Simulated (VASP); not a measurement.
# CdIn (P-6m2) in VASP: notebook, part 5 of 7

VASP 6.6.1. The steps go on from the part before.

### 67 Equation of state, PBEsol, 25.38 Å³/atom

Contents of INCAR:

```
  PREC = Accurate
  ENCUT = 250
  EDIFF = 1E-6
  ISMEAR = -1
  SIGMA = 0.2
  LREAL = False
  LASPH = True
  NELM = 100
  ALGO = Normal
  ISIF = 2
  LWAVE = False
  LCHARG = False
  GGA = PS
  ADDGRID = False
```

Contents of KPOINTS:

```
regular mesh
0
Gamma
  18 18 9
```

Contents of POSCAR:

```
CdIn
1.0
    3.1712070574      0.0000000000      0.0000000000
   -1.5856035288      2.7463458724      0.0000000000
    0.0000000000      0.0000000000      5.8289986964
In Cd
1 1
Direct
    0.6666666667      0.3333333333      0.0000000000
    0.0000000000      0.0000000000      0.5000000000
```

Started as:

```
$ cat potpaw_PBE.64/In/POTCAR potpaw_PBE.64/Cd/POTCAR > POTCAR
$ mpirun -np 1 vasp_std > vasp.out
```

It took 13 s on 1 thread of Intel Xeon Platinum 8488C (Sapphire Rapids), shared host; peak memory 0.16 GiB.

The run converged, but a check on its numbers failed (symmetry, net force, bounds or a known fault of this set-up), so they aren't taken as properties of the crystal.

Caveat: the cutoff lies under the usual one of these potentials, so the numbers hold a large basis-set error; the PAW data sets were made with another functional, which shifts forces and pressure a little.

### 68 Equation of state, PBEsol, 23.90 Å³/atom

INCAR: that of step 67 with these lines changed.

```diff
@@ -1,3 +1,3 @@
   PREC = Accurate
-  ENCUT = 250
+  ENCUT = 600
   EDIFF = 1E-6
```

Contents of KPOINTS:

```
regular mesh
0
Gamma
  13 13 6
```

Contents of POSCAR:

```
CdIn
1.0
    3.1083942900      0.0000000000      0.0000000000
   -1.5541971450      2.6919484201      0.0000000000
    0.0000000000      0.0000000000      5.7135424890
In Cd
1 1
Direct
    0.6666666667      0.3333333333      0.0000000000
    0.0000000000      0.0000000000      0.5000000000
```

Started as:

```
$ cat potpaw_PBE.64/In/POTCAR potpaw_PBE.64/Cd/POTCAR > POTCAR
$ mpirun -np 1 vasp_std > vasp.out
```

Run time: 23 s. Hardware: 1 thread of Intel Xeon Platinum 8488C (Sapphire Rapids), shared host; peak memory 0.24 GiB.

These settings aren't checked as converged: the numbers below hold their error.

Results:

| Item | Value |
| --- | --- |
| Free energy | -4.1039 eV |
| Pressure | 0.3 GPa |
| Band gap on the k mesh | none (metal or under the smearing width) |

Caveat: the PAW data sets were made with another functional, which shifts forces and pressure a little.

### 69 Equation of state, PBEsol, 25.38 Å³/atom

INCAR is that of step 68.

KPOINTS is that of step 68.

Contents of POSCAR:

```
CdIn
1.0
    3.1712070574      0.0000000000      0.0000000000
   -1.5856035288      2.7463458724      0.0000000000
    0.0000000000      0.0000000000      5.8289986964
In Cd
1 1
Direct
    0.6666666667      0.3333333333      0.0000000000
    0.0000000000      0.0000000000      0.5000000000
```

Potentials or basis: VASP PAW PBE potentials, release 64 (In, Cd).

Started as:

```
$ cat potpaw_PBE.64/In/POTCAR potpaw_PBE.64/Cd/POTCAR > POTCAR
$ mpirun -np 1 vasp_std > vasp.out
```

It took 24 s on 1 thread of Intel Xeon Platinum 8488C (Sapphire Rapids), shared host; peak memory 0.24 GiB.

The run converged, but some of its settings lie outside the range that counts as converged, so its numbers aren't taken as properties of the crystal.

Results:

```yaml
Free_energy: -4.0862 eV
Pressure: -2.1 GPa
Band_gap_on_the_k_mesh: none (metal or under the smearing width)
```

Caveat: the PAW data sets were made with another functional, which shifts forces and pressure a little.

### 70 Equation of state, PBEsol, 23.90 Å³/atom

INCAR: that of step 69 with these lines changed.

```diff
@@ -1,3 +1,3 @@
   PREC = Accurate
-  ENCUT = 600
+  ENCUT = 300
   EDIFF = 1E-6
```

Contents of KPOINTS:

```
regular mesh
0
Gamma
  18 18 9
```

Contents of POSCAR:

```
CdIn
1.0
    3.1083942900      0.0000000000      0.0000000000
   -1.5541971450      2.6919484201      0.0000000000
    0.0000000000      0.0000000000      5.7135424890
In Cd
1 1
Direct
    0.6666666667      0.3333333333      0.0000000000
    0.0000000000      0.0000000000      0.5000000000
```

Started as:

```
$ cat potpaw_PBE.64/In/POTCAR potpaw_PBE.64/Cd/POTCAR > POTCAR
$ mpirun -np 1 vasp_std > vasp.out
```

Run time: 18 s. Hardware: 1 thread of Intel Xeon Platinum 8488C (Sapphire Rapids), shared host; peak memory 0.17 GiB.

These settings aren't checked as converged: the numbers below hold their error.

What came out:

```
Free energy            : -4.1106 eV
Band gap on the k mesh : none (metal or under the smearing width)
```

Caveat: the cutoff is under 1.25 times the usual one of these potentials, so pressure, stress and relaxed cells hold a basis-set (Pulay) error; the PAW data sets were made with another functional, which shifts forces and pressure a little.

### 71 Equation of state, PBEsol, 25.38 Å³/atom

INCAR is that of step 70.

KPOINTS is that of step 70.

Contents of POSCAR:

```
CdIn
1.0
    3.1712070574      0.0000000000      0.0000000000
   -1.5856035288      2.7463458724      0.0000000000
    0.0000000000      0.0000000000      5.8289986964
In Cd
1 1
Direct
    0.6666666667      0.3333333333      0.0000000000
    0.0000000000      0.0000000000      0.5000000000
```

Started as:

```
$ cat potpaw_PBE.64/In/POTCAR potpaw_PBE.64/Cd/POTCAR > POTCAR
$ mpirun -np 1 vasp_std > vasp.out
```

Run time: 20 s. Hardware: 1 thread of Intel Xeon Platinum 8488C (Sapphire Rapids), shared host; peak memory 0.18 GiB.

These settings aren't checked as converged: the numbers below hold their error.

What came out:

| Property | Result |
| --- | --- |
| Free energy | -4.0928 eV |
| Band gap on the k mesh | none (metal or under the smearing width) |

Caveat: the cutoff is under 1.25 times the usual one of these potentials, so pressure, stress and relaxed cells hold a basis-set (Pulay) error; the PAW data sets were made with another functional, which shifts forces and pressure a little.

### 72 Equation of state, PBEsol, 23.90 Å³/atom

INCAR: that of step 71 with these lines changed.

```diff
@@ -1,3 +1,3 @@
   PREC = Accurate
-  ENCUT = 300
+  ENCUT = 250
   EDIFF = 1E-6
```

Contents of KPOINTS:

```
regular mesh
0
Gamma
  21 21 10
```

Contents of POSCAR:

```
CdIn
1.0
    3.1083942900      0.0000000000      0.0000000000
   -1.5541971450      2.6919484201      0.0000000000
    0.0000000000      0.0000000000      5.7135424890
In Cd
1 1
Direct
    0.6666666667      0.3333333333      0.0000000000
    0.0000000000      0.0000000000      0.5000000000
```

Potentials or basis: VASP PAW PBE potentials, release 64 (In, Cd).

Started as:

```
$ cat potpaw_PBE.64/In/POTCAR potpaw_PBE.64/Cd/POTCAR > POTCAR
$ mpirun -np 1 vasp_std > vasp.out
```

It took 18 s on 1 thread of Intel Xeon Platinum 8488C (Sapphire Rapids), shared host; peak memory 0.17 GiB.

The run converged, but a check on its numbers failed (symmetry, net force, bounds or a known fault of this set-up), so they aren't taken as properties of the crystal.

Caveat: the cutoff lies under the usual one of these potentials, so the numbers hold a large basis-set error; the PAW data sets were made with another functional, which shifts forces and pressure a little.

### 73 Equation of state, PBEsol, 25.38 Å³/atom

INCAR is that of step 72.

KPOINTS is that of step 72.

Contents of POSCAR:

```
CdIn
1.0
    3.1712070574      0.0000000000      0.0000000000
   -1.5856035288      2.7463458724      0.0000000000
    0.0000000000      0.0000000000      5.8289986964
In Cd
1 1
Direct
    0.6666666667      0.3333333333      0.0000000000
    0.0000000000      0.0000000000      0.5000000000
```

Started as:

```
$ cat potpaw_PBE.64/In/POTCAR potpaw_PBE.64/Cd/POTCAR > POTCAR
$ mpirun -np 1 vasp_std > vasp.out
```

Run time: 18 s. Hardware: 1 thread of Intel Xeon Platinum 8488C (Sapphire Rapids), shared host; peak memory 0.18 GiB.

The run converged, but a check on its numbers failed (symmetry, net force, bounds or a known fault of this set-up), so they aren't taken as properties of the crystal.

Caveat: the cutoff lies under the usual one of these potentials, so the numbers hold a large basis-set error; the PAW data sets were made with another functional, which shifts forces and pressure a little.

### 74 Equation of state, PBEsol, 23.90 Å³/atom

INCAR: that of step 73 with these lines changed.

```diff
@@ -1,3 +1,3 @@
   PREC = Accurate
-  ENCUT = 250
+  ENCUT = 350
   EDIFF = 1E-6
```

Contents of KPOINTS:

```
regular mesh
0
Gamma
  18 18 9
```

Contents of POSCAR:

```
CdIn
1.0
    3.1083942900      0.0000000000      0.0000000000
   -1.5541971450      2.6919484201      0.0000000000
    0.0000000000      0.0000000000      5.7135424890
In Cd
1 1
Direct
    0.6666666667      0.3333333333      0.0000000000
    0.0000000000      0.0000000000      0.5000000000
```

Started as:

```
$ cat potpaw_PBE.64/In/POTCAR potpaw_PBE.64/Cd/POTCAR > POTCAR
$ mpirun -np 1 vasp_std > vasp.out
```

It took 25 s on 1 thread of Intel Xeon Platinum 8488C (Sapphire Rapids), shared host; peak memory 0.19 GiB.

The run converged, but some of its settings lie outside the range that counts as converged, so its numbers aren't taken as properties of the crystal.

Results:

```yaml
Free_energy: -4.1081 eV
Pressure: -0.1 GPa
Band_gap_on_the_k_mesh: none (metal or under the smearing width)
```

Caveat: the PAW data sets were made with another functional, which shifts forces and pressure a little.

### 75 Equation of state, PBEsol, 25.38 Å³/atom

INCAR is that of step 74.

KPOINTS is that of step 74.

Contents of POSCAR:

```
CdIn
1.0
    3.1712070574      0.0000000000      0.0000000000
   -1.5856035288      2.7463458724      0.0000000000
    0.0000000000      0.0000000000      5.8289986964
In Cd
1 1
Direct
    0.6666666667      0.3333333333      0.0000000000
    0.0000000000      0.0000000000      0.5000000000
```

Potentials or basis: VASP PAW PBE potentials, release 64 (In, Cd).

Started as:

```
$ cat potpaw_PBE.64/In/POTCAR potpaw_PBE.64/Cd/POTCAR > POTCAR
$ mpirun -np 1 vasp_std > vasp.out
```

It took 26 s on 1 thread of Intel Xeon Platinum 8488C (Sapphire Rapids), shared host; peak memory 0.2 GiB.

These settings aren't checked as converged: the numbers below hold their error.

Results:

| Property | Result |
| --- | --- |
| Free energy | -4.0902 eV |
| Pressure | -2.4 GPa |
| Band gap on the k mesh | none (metal or under the smearing width) |

Caveat: the PAW data sets were made with another functional, which shifts forces and pressure a little.

### 76 Equation of state, PBEsol, 23.90 Å³/atom

INCAR: that of step 75 with these lines changed.

```diff
@@ -1,3 +1,3 @@
   PREC = Accurate
-  ENCUT = 350
+  ENCUT = 300
   EDIFF = 1E-6
```

Contents of KPOINTS:

```
regular mesh
0
Gamma
  21 21 10
```

Contents of POSCAR:

```
CdIn
1.0
    3.1083942900      0.0000000000      0.0000000000
   -1.5541971450      2.6919484201      0.0000000000
    0.0000000000      0.0000000000      5.7135424890
In Cd
1 1
Direct
    0.6666666667      0.3333333333      0.0000000000
    0.0000000000      0.0000000000      0.5000000000
```

Started as:

```
$ cat potpaw_PBE.64/In/POTCAR potpaw_PBE.64/Cd/POTCAR > POTCAR
$ mpirun -np 1 vasp_std > vasp.out
```

Wall time 26 s (1 thread of Intel Xeon Platinum 8488C (Sapphire Rapids), shared host); peak memory 0.2 GiB.

These settings aren't checked as converged: the numbers below hold their error.

What came out:

```yaml
Free_energy: -4.1095 eV
Band_gap_on_the_k_mesh: none (metal or under the smearing width)
```

Caveat: the cutoff is under 1.25 times the usual one of these potentials, so pressure, stress and relaxed cells hold a basis-set (Pulay) error; the PAW data sets were made with another functional, which shifts forces and pressure a little.

### 77 Equation of state, PBEsol, 25.38 Å³/atom

INCAR is that of step 76.

KPOINTS is that of step 76.

Contents of POSCAR:

```
CdIn
1.0
    3.1712070574      0.0000000000      0.0000000000
   -1.5856035288      2.7463458724      0.0000000000
    0.0000000000      0.0000000000      5.8289986964
In Cd
1 1
Direct
    0.6666666667      0.3333333333      0.0000000000
    0.0000000000      0.0000000000      0.5000000000
```

Started as:

```
$ cat potpaw_PBE.64/In/POTCAR potpaw_PBE.64/Cd/POTCAR > POTCAR
$ mpirun -np 1 vasp_std > vasp.out
```

Wall time 29 s (1 thread of Intel Xeon Platinum 8488C (Sapphire Rapids), shared host); peak memory 0.21 GiB.

These settings aren't checked as converged: the numbers below hold their error.

What came out:

```yaml
Free_energy: -4.0919 eV
Band_gap_on_the_k_mesh: none (metal or under the smearing width)
```

Caveat: the cutoff is under 1.25 times the usual one of these potentials, so pressure, stress and relaxed cells hold a basis-set (Pulay) error; the PAW data sets were made with another functional, which shifts forces and pressure a little.

### 78 Equation of state, PBEsol, 23.90 Å³/atom

INCAR: that of step 77 with these lines changed.

```diff
@@ -1,3 +1,3 @@
   PREC = Accurate
-  ENCUT = 300
+  ENCUT = 400
   EDIFF = 1E-6
```

Contents of KPOINTS:

```
regular mesh
0
Gamma
  18 18 9
```

Contents of POSCAR:

```
CdIn
1.0
    3.1083942900      0.0000000000      0.0000000000
   -1.5541971450      2.6919484201      0.0000000000
    0.0000000000      0.0000000000      5.7135424890
In Cd
1 1
Direct
    0.6666666667      0.3333333333      0.0000000000
    0.0000000000      0.0000000000      0.5000000000
```

Potentials or basis: VASP PAW PBE potentials, release 64 (In, Cd).

Started as:

```
$ cat potpaw_PBE.64/In/POTCAR potpaw_PBE.64/Cd/POTCAR > POTCAR
$ mpirun -np 1 vasp_std > vasp.out
```

Wall time 24 s (1 thread of Intel Xeon Platinum 8488C (Sapphire Rapids), shared host); peak memory 0.21 GiB.

These settings aren't checked as converged: the numbers below hold their error.

Results:

| Quantity | Value |
| --- | --- |
| Free energy | -4.1069 eV |
| Pressure | -0.1 GPa |
| Band gap on the k mesh | none (metal or under the smearing width) |

Caveat: the PAW data sets were made with another functional, which shifts forces and pressure a little.

### 79 Equation of state, PBEsol, 25.38 Å³/atom

INCAR is that of step 78.

KPOINTS is that of step 78.

Contents of POSCAR:

```
CdIn
1.0
    3.1712070574      0.0000000000      0.0000000000
   -1.5856035288      2.7463458724      0.0000000000
    0.0000000000      0.0000000000      5.8289986964
In Cd
1 1
Direct
    0.6666666667      0.3333333333      0.0000000000
    0.0000000000      0.0000000000      0.5000000000
```

Started as:

```
$ cat potpaw_PBE.64/In/POTCAR potpaw_PBE.64/Cd/POTCAR > POTCAR
$ mpirun -np 1 vasp_std > vasp.out
```

It took 24 s on 1 thread of Intel Xeon Platinum 8488C (Sapphire Rapids), shared host; peak memory 0.23 GiB.

The run converged, but some of its settings lie outside the range that counts as converged, so its numbers aren't taken as properties of the crystal.

Results:

```
Free energy            : -4.0890 eV
Pressure               : -2.5 GPa
Band gap on the k mesh : none (metal or under the smearing width)
```

Caveat: the PAW data sets were made with another functional, which shifts forces and pressure a little.

### 80 Equation of state, PBEsol, 23.90 Å³/atom

INCAR: that of step 79 with these lines changed.

```diff
@@ -1,3 +1,3 @@
   PREC = Accurate
-  ENCUT = 400
+  ENCUT = 900
   EDIFF = 1E-6
```

Contents of KPOINTS:

```
regular mesh
0
Gamma
  13 13 6
```

Contents of POSCAR:

```
CdIn
1.0
    3.1083942900      0.0000000000      0.0000000000
   -1.5541971450      2.6919484201      0.0000000000
    0.0000000000      0.0000000000      5.7135424890
In Cd
1 1
Direct
    0.6666666667      0.3333333333      0.0000000000
    0.0000000000      0.0000000000      0.5000000000
```

Started as:

```
$ cat potpaw_PBE.64/In/POTCAR potpaw_PBE.64/Cd/POTCAR > POTCAR
$ mpirun -np 1 vasp_std > vasp.out
```

It took 37 s on 1 thread of Intel Xeon Platinum 8488C (Sapphire Rapids), shared host; peak memory 0.32 GiB.

These settings aren't checked as converged: the numbers below hold their error.

What came out:

```yaml
Free_energy: -4.1041 eV
Pressure: 0.3 GPa
Band_gap_on_the_k_mesh: none (metal or under the smearing width)
```

Caveat: the PAW data sets were made with another functional, which shifts forces and pressure a little.

### 81 Equation of state, PBEsol, 25.38 Å³/atom

INCAR is that of step 80.

KPOINTS is that of step 80.

Contents of POSCAR:

```
CdIn
1.0
    3.1712070574      0.0000000000      0.0000000000
   -1.5856035288      2.7463458724      0.0000000000
    0.0000000000      0.0000000000      5.8289986964
In Cd
1 1
Direct
    0.6666666667      0.3333333333      0.0000000000
    0.0000000000      0.0000000000      0.5000000000
```

Potentials or basis: VASP PAW PBE potentials, release 64 (In, Cd).

Started as:

```
$ cat potpaw_PBE.64/In/POTCAR potpaw_PBE.64/Cd/POTCAR > POTCAR
$ mpirun -np 1 vasp_std > vasp.out
```

Run time: 36 s. Hardware: 1 thread of Intel Xeon Platinum 8488C (Sapphire Rapids), shared host; peak memory 0.35 GiB.

The run converged, but some of its settings lie outside the range that counts as converged, so its numbers aren't taken as properties of the crystal.

Results:

```
Free energy            : -4.0864 eV
Pressure               : -2.1 GPa
Band gap on the k mesh : none (metal or under the smearing width)
```

Caveat: the PAW data sets were made with another functional, which shifts forces and pressure a little.

### 82 Equation of state, PBEsol, 23.90 Å³/atom

INCAR: that of step 81 with these lines changed.

```diff
@@ -1,3 +1,3 @@
   PREC = Accurate
-  ENCUT = 900
+  ENCUT = 350
   EDIFF = 1E-6
```

Contents of KPOINTS:

```
regular mesh
0
Gamma
  21 21 10
```

Contents of POSCAR:

```
CdIn
1.0
    3.1083942900      0.0000000000      0.0000000000
   -1.5541971450      2.6919484201      0.0000000000
    0.0000000000      0.0000000000      5.7135424890
In Cd
1 1
Direct
    0.6666666667      0.3333333333      0.0000000000
    0.0000000000      0.0000000000      0.5000000000
```

Started as:

```
$ cat potpaw_PBE.64/In/POTCAR potpaw_PBE.64/Cd/POTCAR > POTCAR
$ mpirun -np 1 vasp_std > vasp.out
```

It took 33 s on 1 thread of Intel Xeon Platinum 8488C (Sapphire Rapids), shared host; peak memory 0.23 GiB.

The run converged, but some of its settings lie outside the range that counts as converged, so its numbers aren't taken as properties of the crystal.

Results:

- Free energy: -4.1071 eV
- Pressure: -0.1 GPa
- Band gap on the k mesh: none (metal or under the smearing width)

Caveat: the PAW data sets were made with another functional, which shifts forces and pressure a little.

### 83 Equation of state, PBEsol, 25.38 Å³/atom

INCAR is that of step 82.

KPOINTS is that of step 82.

Contents of POSCAR:

```
CdIn
1.0
    3.1712070574      0.0000000000      0.0000000000
   -1.5856035288      2.7463458724      0.0000000000
    0.0000000000      0.0000000000      5.8289986964
In Cd
1 1
Direct
    0.6666666667      0.3333333333      0.0000000000
    0.0000000000      0.0000000000      0.5000000000
```

Started as:

```
$ cat potpaw_PBE.64/In/POTCAR potpaw_PBE.64/Cd/POTCAR > POTCAR
$ mpirun -np 1 vasp_std > vasp.out
```

Wall time 32 s (1 thread of Intel Xeon Platinum 8488C (Sapphire Rapids), shared host); peak memory 0.23 GiB.

These settings aren't checked as converged: the numbers below hold their error.

What came out:

| Item | Value |
| --- | --- |
| Free energy | -4.0893 eV |
| Pressure | -2.4 GPa |
| Band gap on the k mesh | none (metal or under the smearing width) |

Caveat: the PAW data sets were made with another functional, which shifts forces and pressure a little.

### 84 Equation of state, PBEsol, 23.90 Å³/atom

INCAR: that of step 83 with these lines changed.

```diff
@@ -1,3 +1,3 @@
   PREC = Accurate
-  ENCUT = 350
+  ENCUT = 500
   EDIFF = 1E-6
```

Contents of KPOINTS:

```
regular mesh
0
Gamma
  18 18 9
```

Contents of POSCAR:

```
CdIn
1.0
    3.1083942900      0.0000000000      0.0000000000
   -1.5541971450      2.6919484201      0.0000000000
    0.0000000000      0.0000000000      5.7135424890
In Cd
1 1
Direct
    0.6666666667      0.3333333333      0.0000000000
    0.0000000000      0.0000000000      0.5000000000
```

Potentials or basis: VASP PAW PBE potentials, release 64 (In, Cd).

Started as:

```
$ cat potpaw_PBE.64/In/POTCAR potpaw_PBE.64/Cd/POTCAR > POTCAR
$ mpirun -np 1 vasp_std > vasp.out
```

Run time: 28 s. Hardware: 1 thread of Intel Xeon Platinum 8488C (Sapphire Rapids), shared host; peak memory 0.26 GiB.

The run converged, but some of its settings lie outside the range that counts as converged, so its numbers aren't taken as properties of the crystal.

What came out:

- Free energy: -4.1070 eV
- Pressure: 0.3 GPa
- Band gap on the k mesh: none (metal or under the smearing width)

Caveat: the PAW data sets were made with another functional, which shifts forces and pressure a little.

### 85 Equation of state, PBEsol, 25.38 Å³/atom

INCAR is that of step 84.

KPOINTS is that of step 84.

Contents of POSCAR:

```
CdIn
1.0
    3.1712070574      0.0000000000      0.0000000000
   -1.5856035288      2.7463458724      0.0000000000
    0.0000000000      0.0000000000      5.8289986964
In Cd
1 1
Direct
    0.6666666667      0.3333333333      0.0000000000
    0.0000000000      0.0000000000      0.5000000000
```

Started as:

```
$ cat potpaw_PBE.64/In/POTCAR potpaw_PBE.64/Cd/POTCAR > POTCAR
$ mpirun -np 1 vasp_std > vasp.out
```

Run time: 30 s. Hardware: 1 thread of Intel Xeon Platinum 8488C (Sapphire Rapids), shared host; peak memory 0.27 GiB.

These settings aren't checked as converged: the numbers below hold their error.

Results:

```yaml
Free_energy: -4.0891 eV
Pressure: -2.1 GPa
Band_gap_on_the_k_mesh: none (metal or under the smearing width)
```

Caveat: the PAW data sets were made with another functional, which shifts forces and pressure a little.

[end of part 5 of 7]
